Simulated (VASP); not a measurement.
# SiO2: convergence with the number of MPI ranks and speed settings, part 4 of 4

A convergence test on SiO2: the number of MPI ranks and speed settings. The series runs use r2SCAN. The start is a cell from a database of measured crystal structures.

VASP 6.6.1; r2SCAN; plane waves and PAW (Si, O).

So far. Step 16 (Speed settings: ALGO = Fast): Against the first of the series the energy stays within 0.01 meV an atom and the pressure within 0.01 GPa, after 16 cycles in 3.4 min. Step 17 (Speed settings: ISYM = 0): Against the first of the series the energy stays within 0.01 meV an atom; the pressure moves by -0.01 GPa, after 13 cycles in 4.5 min.

## (18) Speed settings: PREC = Normal

Input file INCAR:

```
SYSTEM = SiO2
PREC = Normal
ENCUT = 520
EDIFF = 1E-06
NELM = 100
ISMEAR = -1
SIGMA = 0.05
LREAL = .FALSE.
ALGO = Normal
METAGGA = R2SCAN
LASPH = .TRUE.
NBANDS = 33
LORBIT = 11
LWAVE = .FALSE.
LCHARG = .FALSE.
KPAR = 8
ISIF = 2
```

Input file POSCAR:

```
SiO2
1.0
    4.9163600000      0.0000000000      0.0000000000
   -2.4581800000      4.2576926541      0.0000000000
    0.0000000000      0.0000000000      5.4084000000
Si O
3 6
Direct
    0.4697300000      0.0000000000      0.6666666667
    0.0000000000      0.4697300000      0.3333333333
    0.5302700000      0.5302700000      0.0000000000
    0.4135400000      0.2675800000      0.7855800000
    0.7324200000      0.1459600000      0.4522466667
    0.8540400000      0.5864600000      0.1189133333
    0.2675800000      0.4135400000      0.2144200000
    0.1459600000      0.7324200000      0.5477533333
    0.5864600000      0.8540400000      0.8810866667
```

Input file KPOINTS:

```
Automatic mesh
0
Gamma
6 6 5
0 0 0
```

Potentials, in the order of the species: Si and O (PBE family, release 64).

Started as:

```console
mpirun -np 8 vasp_std
```

Log:

```text
[... set-up lines as in an earlier step ...]
 entering main loop
       N       E                     dE             d eps       ncg     rms          rms(c)
DAV:   1     0.253511580858E+03    0.25351E+03   -0.25960E+04  1782   0.138E+03
DAV:   2    -0.947101644375E+02   -0.34822E+03   -0.33495E+03  2279   0.316E+02
DAV:   3    -0.112966707044E+03   -0.18257E+02   -0.18185E+02  2242   0.764E+01
DAV:   4    -0.113156106665E+03   -0.18940E+00   -0.18921E+00  2220   0.874E+00
[...]
DAV:  11    -0.894252822707E+02   -0.39750E-03   -0.39415E-04  2092   0.146E-01    0.441E-02
DAV:  12    -0.894252753426E+02    0.69281E-05   -0.15761E-05  2236   0.269E-02    0.219E-02
DAV:  13    -0.894252755207E+02   -0.17803E-06   -0.44612E-06  1988   0.125E-02
   1 F= -.89425276E+02 E0= -.89425276E+02  d E =-.723447E-10
```

Wall time 55 s (8 MPI ranks of AMD EPYC 7R43, shared host); peak memory 1.5 GiB; 7.1 min of CPU time.

OUTCAR, selected parts (step 18):

```text
  Total        1.1905794      1.1905794      1.1529821     -0.0000000      0.0000000      0.0000000
  in kB       16.8493120     16.8493120     16.3172265     -0.0000000      0.0000000      0.0000000
  external PRESSURE =      16.6719502 kB  Pullay stress =       0.0000000 kB

 POSITION                                       TOTAL-FORCE (eV/Angst)
 -----------------------------------------------------------------------------------
      2.30936      0.00000      3.60560         0.015862     -0.000000      0.000000
     -1.15468      1.99997      1.80280        -0.007931      0.013737     -0.000000
      1.30350      2.25773      0.00000        -0.007931     -0.013737      0.000000
      1.37535      1.13927      4.24873        -0.091208      0.040635     -0.020441
      3.24204      0.62145      2.44593         0.010413     -0.099306     -0.020441
      2.75714      2.49697      0.64313         0.080795      0.058671     -0.020441
      0.29896      1.76073      1.15967         0.080795     -0.058671      0.020441
     -1.08283      3.11842      2.96247        -0.091208     -0.040635      0.020441
      0.78386      3.63624      4.76527         0.010413      0.099306      0.020441
 -----------------------------------------------------------------------------------
    total drift:                                0.000045      0.000076      0.000001

  FREE ENERGIE OF THE ION-ELECTRON SYSTEM (eV)
  ---------------------------------------------------
  free  energy   TOTEN  =       -89.4252755207 eV

  energy  without entropy=      -89.4252755206  energy(sigma->0) =      -89.42527552

[... 2 parts as in an earlier step ...]

[... 1 further part left out ...]
[key lines of the parts left out:]
E-fermi :   1.7506
```

Against the first of the series the energy moves by -0.08 meV an atom and the pressure by +0.01 GPa, after 13 cycles in 55 s.

## (19) Speed settings: LPLANE off

INCAR: that of step 18 with these lines changed.

```diff
@@ -1,3 +1,3 @@
 SYSTEM = SiO2
-PREC = Normal
+PREC = Accurate
 ENCUT = 520
@@ -17 +17,2 @@
 ISIF = 2
+LPLANE = .FALSE.
```

POSCAR is that of step 18.

KPOINTS is that of step 18.

Started as:

```console
mpirun -np 8 vasp_std
```

Log:

```text
[... set-up lines as in an earlier step ...]
 entering main loop
       N       E                     dE             d eps       ncg     rms          rms(c)
[... 13 cycles as in an earlier step ...]
   1 F= -.89424548E+02 E0= -.89424548E+02  d E =-.723666E-10
```

Elapsed: 99 s, on 8 MPI ranks; peak memory 2.1 GiB.

OUTCAR, selected parts (step 19):

```text
[... 6 parts as in an earlier step ...]

[... 1 further part left out ...]
[key lines of the parts left out:]
E-fermi :   1.7506
```

Against the first of the series the energy stays within 0.01 meV an atom; the pressure moves by -0.01 GPa, after 13 cycles in 99 s.

## (20) The speed settings series as a table

This step: convergence of r2SCAN results with the speed; plane waves and PAW (VASP 6.6.1).

Derived from the runs above.

Differences are taken from the run with PREC = Normal. Results of the series, by row:

```tsv
setting	status	energy less the reference (meV/atom)	pressure (GPa)	largest force difference (meV/Å)	gap (eV)	SCF cycles	wall time (s)
KPAR = 1, NCORE = 1	converged	0.0808	1.661	1.615	6.639	14	134
KPAR = 1, NCORE = 2	converged	0.08081	1.658	1.42	6.638	13	89
KPAR = 1, NCORE = 8	converged	0.08081	1.652	1.41	6.638	13	89
KPAR = 2, NCORE = 1	converged	0.08081	1.658	1.42	6.638	13	77
KPAR = 2, NCORE = 4	converged	0.08081	1.652	1.41	6.638	13	70
KPAR = 8, NCORE = 1	converged	0.08081	1.652	1.41	6.638	13	91
LREAL = Auto	converged	-0.3341	1.653	3.365	6.638	13	130
NSIM = 1	converged	0.08081	1.649	1.378	6.638	13	91
NSIM = 8	converged	0.08079	1.657	1.674	6.639	13	129
ALGO = Fast	converged	0.08086	1.656	1.371	6.639	16	205.1
ISYM = 0	converged	0.0808	1.653	1.858	6.638	13	272.1
PREC = Normal	converged	0	1.667	0	6.639	13	55
LPLANE = .FALSE.	converged	0.08081	1.652	1.41	6.638	13	99
```

## (21) What came out

```
wall time from fewest to most ranks            : 7.7 min to 2 min
fastest of the speed settings                  : PREC = Normal (55 s)
slowest of the speed settings                  : ISYM = 0 (4.5 min)
spread of the pressure over the speed settings : 0.0181 GPa
spread of the energy over the speed settings   : 0.415 meV/atom
```

In words: On 8 ranks the run uses the cores at 49 % of the efficiency of 1. Among the speed settings, LREAL = Auto moves the energy most against PREC = Normal (-0.3 meV an atom, 3.4 meV/Å in forces), and NSIM = 1 the pressure (-0.02 GPa). No setting beats the 55 s of PREC = Normal by a fifth or more; the slowest converged run is ISYM = 0, at 4.5 min. On a shared host such times are rough. Going from 1 ranks to 8 ranks shortens the run by a factor of 3.9; on a shared host such times are rough.

[Lines on the potential files, build, host, timing and source positions are cut from VASP's logs without a mark.]

[Logs are printed without paths, hosts, clocks, repeated set-up lines and the standing remarks that a program may print on its own settings, such as how far it seeks lower states.]

[Hosts, paths, dates, database ids (printed as entryN), source tags and the programs' standing remarks are cut or masked in the printed files.]

[A measured line is paired with the nearest computed mode of its activity, which favours agreement.]

[In band tables of VASP the shares of atoms and orbitals are scaled to a sum of 1 inside the atoms' spheres.]
